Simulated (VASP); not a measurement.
# VPt3 (Pm-3m) in VASP: single point with r2SCAN

Aim: the single point of VPt3 with r2SCAN.

Program: VASP 6.6.1. These are calculated values, not measurements. Logs are shortened: lines on timing, memory, paths and dates and some standing lists are left out, and cuts for length are marked.

## 1. The cell of the first run

It takes space group Pm-3m (No. 221, cubic). The conventional cell has a = 4.025 Å, b = 4.025 Å, c = 4.025 Å, α = 90.00°, β = 90.00°, γ = 90.00°. V (site symmetry m-3m) has 12 Pt at 2.85 Å within 3.7 Å. Within 3.7 Å of Pt (site symmetry 4/mmm) lie 4 V at 2.85 Å and 8 Pt at 2.85 Å.

## 2. Single point, r2SCAN, collinear spin (16.30 Å³/atom)

POSCAR

```
VPt3
1.0
    4.0249714977      0.0000000000      0.0000000000
    0.0000000000      4.0249714977      0.0000000000
    0.0000000000      0.0000000000      4.0249714977
V Pt
1 3
Direct
    0.0000000000      0.0000000000      0.0000000000
    0.0000000000      0.5000000000      0.5000000000
    0.5000000000      0.0000000000      0.5000000000
    0.5000000000      0.5000000000      0.0000000000
```

INCAR.step1

```
PREC = Accurate ; ENCUT = 520
ISMEAR = 0 ; SIGMA = 0.1
LREAL = False ; LASPH = True
NELM = 150 ; ISPIN = 2
MAGMOM = 1.87 -0.14 -0.14 -0.14 ; LMAXMIX = 4
NBANDS = 34 ; GGA = PE
ALGO = Normal ; EDIFF = 1E-4
LWAVE = True ; LCHARG = False
```

INCAR.step2

```
PREC = Accurate ; ENCUT = 520
EDIFF = 1E-7 ; ISMEAR = 0
SIGMA = 0.1 ; LREAL = False
LASPH = True ; NELM = 150
ALGO = Normal ; ISIF = 2
LWAVE = False ; LCHARG = False
ISPIN = 2 ; MAGMOM = 1.87 -0.14 -0.14 -0.14
LORBIT = 11 ; LMAXMIX = 4
METAGGA = R2SCAN ; LMIXTAU = True
NBANDS = 34 ; ISTART = 1
```

KPOINTS

```
regular mesh
0
Gamma
  12 12 12
```

Potentials or basis: VASP PAW PBE potentials, release 64 (V_sv, Pt).

Run with:

```console
$ cat potpaw_PBE.64/V_sv/POTCAR potpaw_PBE.64/Pt/POTCAR > POTCAR
$ cp INCAR.step1 INCAR
$ mpirun -np 1 vasp_std > vasp.out
$ cp INCAR.step2 INCAR
$ mpirun -np 1 vasp_std > vasp.out
```

OUTCAR:

```text
PREC = Accurate
   ENCUT = 520
   EDIFF = 1E-7
   ISMEAR = 0
   LREAL = False
   LASPH = True
   NELM = 150
   ISIF = 2
   ISPIN = 2
   LORBIT = 11
   METAGGA = R2SCAN
   ISTART = 1

 ion  position               nearest neighbor table
   1  0.000  0.000  0.000-   2 2.85   3 2.85   4 2.85   2 2.85   3 2.85   2 2.85   4 2.85   2 2.85
                             3 2.85   4 2.85   3 2.85   4 2.85
   2  0.000  0.500  0.500-   1 2.85   3 2.85   4 2.85   1 2.85   4 2.85   1 2.85   3 2.85   1 2.85
                             3 2.85   4 2.85   4 2.85   3 2.85
   3  0.500  0.000  0.500-   1 2.85   2 2.85   4 2.85   1 2.85   4 2.85   2 2.85   4 2.85   4 2.85
                             1 2.85   2 2.85   1 2.85   2 2.85
   4  0.500  0.500  0.000-   1 2.85   2 2.85   3 2.85   2 2.85   3 2.85   1 2.85   3 2.85   3 2.85
                             1 2.85   2 2.85   2 2.85   1 2.85

  LATTYP: Found a simple cubic cell.
 ALAT       =     4.0249714977

  Lattice vectors:

 A1 = (   4.0249714977,   0.0000000000,   0.0000000000)
 A2 = (   0.0000000000,   4.0249714977,   0.0000000000)
 A3 = (   0.0000000000,   0.0000000000,   4.0249714977)

Analysis of symmetry for initial positions (statically):
=====================================================================
 Subroutine PRICEL returns:
 Original cell was already a primitive cell.

 Routine SETGRP: Setting up the symmetry group for a
 simple cubic supercell.

 Subroutine GETGRP returns: Found 48 space group operations
 (whereof 48 operations were pure point group operations)
 out of a pool of 48 trial point group operations.

The static configuration has the point symmetry O_h .

Analysis of symmetry for dynamics (positions and initial velocities):
=====================================================================
 Subroutine PRICEL returns:
 Original cell was already a primitive cell.

 Routine SETGRP: Setting up the symmetry group for a
 simple cubic supercell.

 Subroutine GETGRP returns: Found 48 space group operations
 (whereof 48 operations were pure point group operations)
 out of a pool of 48 trial point group operations.

The dynamic configuration has the point symmetry O_h .

Analysis of structural, dynamic, and magnetic symmetry:
=====================================================================
 Subroutine PRICEL returns:
 Original cell was already a primitive cell.

 Routine SETGRP: Setting up the symmetry group for a
 simple cubic supercell.

 Subroutine GETGRP returns: Found 48 space group operations
 (whereof 48 operations were pure point group operations)
 out of a pool of 48 trial point group operations.
[... 134 lines left out ...]
   LEPSILON=     F    determine dielectric tensor
   LRPA    =     F    only Hartree local field effects (RPA)
 spin polarized calculation
 Gauss-broadening in eV      SIGMA  =   0.10
  energy-cutoff  :      520.00
  volume of cell :       65.21
 maximum number of plane-waves:      1791
 NGX is ok and might be reduce to    30
   NGX = 15   NGY = 15   NGZ = 15

 number of electron      42.9999984 magnetization       1.4037217

 Free energy of the ion-electron system (eV)
  ---------------------------------------------------
  ext. energy  EPLUGINS =         0.00000000
  ---------------------------------------------------
  free energy    TOTEN  =      -170.38462278 eV

  energy without entropy =     -170.36545784  energy(sigma->0) =     -170.37504031

 E-fermi :   9.3014     XC(G=0): -13.7812

 val. band max:        9.3006185019   @ k =   0.3333   0.3333   0.2500
 cond. band min:       9.3082734029   @ k =   0.4167   0.4167   0.4167
 fundamental gap:      0.0076549010
 Fermi energy:         9.3014142172

 spin component 1

 k-point     1 :       0.0000    0.0000    0.0000
  band No.  band energies     occupation
      1     -58.7652      1.00000
      2     -31.4873      1.00000
      3     -31.4873      1.00000
      4     -31.4873      1.00000
      5       0.0414      1.00000
      6       2.9992      1.00000
[... 853 lines left out ...]
     32      20.4238      0.00000
     33      21.0537      0.00000

 [... further k-points ...]

 spin component 2

 k-point     1 :       0.0000    0.0000    0.0000
  band No.  band energies     occupation
      1     -56.4753      1.00000
      2     -29.1770      1.00000
      3     -29.1770      1.00000
      4     -29.1770      1.00000
      5       0.1048      1.00000
      6       2.9834      1.00000
[... 853 lines left out ...]
     32      20.6510      0.00000
     33      21.3398      0.00000

 [... further k-points ...]

 [bands above 33 left out]

------------------------ aborting loop because EDIFF is reached ----------------------------------------

  FORCE on cell =-STRESS in cart. coord.  units (eV):
  Direction    XX          YY          ZZ          XY          YZ          ZX
  --------------------------------------------------------------------------------------
  -------------------------------------------------------------------------------------
  Total       -7.4396207     -7.4396207     -7.4396207     -0.0000000      0.0000000      0.0000000
  in kB     -182.7986353   -182.7986353   -182.7986353     -0.0000000      0.0000000      0.0000000
  external PRESSURE =    -182.7986353 kB  Pullay stress =       0.0000000 kB

 VOLUME and BASIS-vectors are now :
 -----------------------------------------------------------------------------
  energy-cutoff  :      520.00
  volume of cell :       65.21
      direct lattice vectors                 reciprocal lattice vectors
     4.024971498  0.000000000  0.000000000     0.248448964  0.000000000  0.000000000
     0.000000000  4.024971498  0.000000000     0.000000000  0.248448964  0.000000000
     0.000000000  0.000000000  4.024971498     0.000000000  0.000000000  0.248448964

 POSITION                                       TOTAL-FORCE (eV/Angst)
 -----------------------------------------------------------------------------------
      0.00000      0.00000      0.00000         0.000000      0.000000      0.000000
      0.00000      2.01249      2.01249         0.000000      0.000000      0.000000
      2.01249      0.00000      2.01249         0.000000      0.000000      0.000000
      2.01249      2.01249      0.00000         0.000000      0.000000      0.000000
 -----------------------------------------------------------------------------------
    total drift:                                0.000000      0.000000     -0.000000

  FREE ENERGIE OF THE ION-ELECTRON SYSTEM (eV)
  ---------------------------------------------------
  free  energy   TOTEN  =      -170.3846227821 eV

  energy  without entropy=     -170.3654578419  energy(sigma->0) =     -170.37504031

 total charge

# of ion       s       p       d       tot
------------------------------------------
    1        2.222   6.138   2.845  11.205
    2        0.649   0.546   7.993   9.188
    3        0.649   0.546   7.993   9.188
    4        0.649   0.546   7.993   9.188
--------------------------------------------------
tot          4.169   7.776  26.824  38.769

 magnetization (x)

# of ion       s       p       d       tot
------------------------------------------
    1        0.024   0.020   1.792   1.836
    2       -0.014  -0.004  -0.176  -0.194
    3       -0.014  -0.004  -0.176  -0.194
    4       -0.014  -0.004  -0.176  -0.194
--------------------------------------------------
tot         -0.020   0.009   1.263   1.253
```

OUTCAR.step1:

```text
PREC = Accurate
   ENCUT = 520
   ISMEAR = 0
   LREAL = False
   LASPH = True
[... 1983 lines left out ...]
      0.00000      0.00000      0.00000         0.000000      0.000000      0.000000
      0.00000      2.01249      2.01249         0.000000      0.000000      0.000000
      2.01249      0.00000      2.01249         0.000000      0.000000      0.000000
      2.01249      2.01249      0.00000         0.000000      0.000000      0.000000
 -----------------------------------------------------------------------------------
    total drift:                                0.000000      0.000000     -0.000000

  FREE ENERGIE OF THE ION-ELECTRON SYSTEM (eV)
  ---------------------------------------------------
  free  energy   TOTEN  =       -28.8105448503 eV

  energy  without entropy=      -28.7841527545  energy(sigma->0) =      -28.79734880
```

Run time: 20 min. Hardware: 1 thread of Oxide Virtual Turin-like, shared host; peak memory 0.36 GiB.

Results:

```
Free energy                                           : -170.3846 eV
Pressure                                              : -18.3 GPa
Net moment                                            : 1.40 μB per cell
Site moments                                          : V +1.84; Pt -0.19 μB
Valence electrons inside the program's atomic spheres : V 11.21; Pt 9.19
```

Caveat: the cell stands under tension; the PAW data sets were made with another functional, which shifts forces and pressure a little; spin-orbit coupling is left out, which moves the levels of the heavy elements.
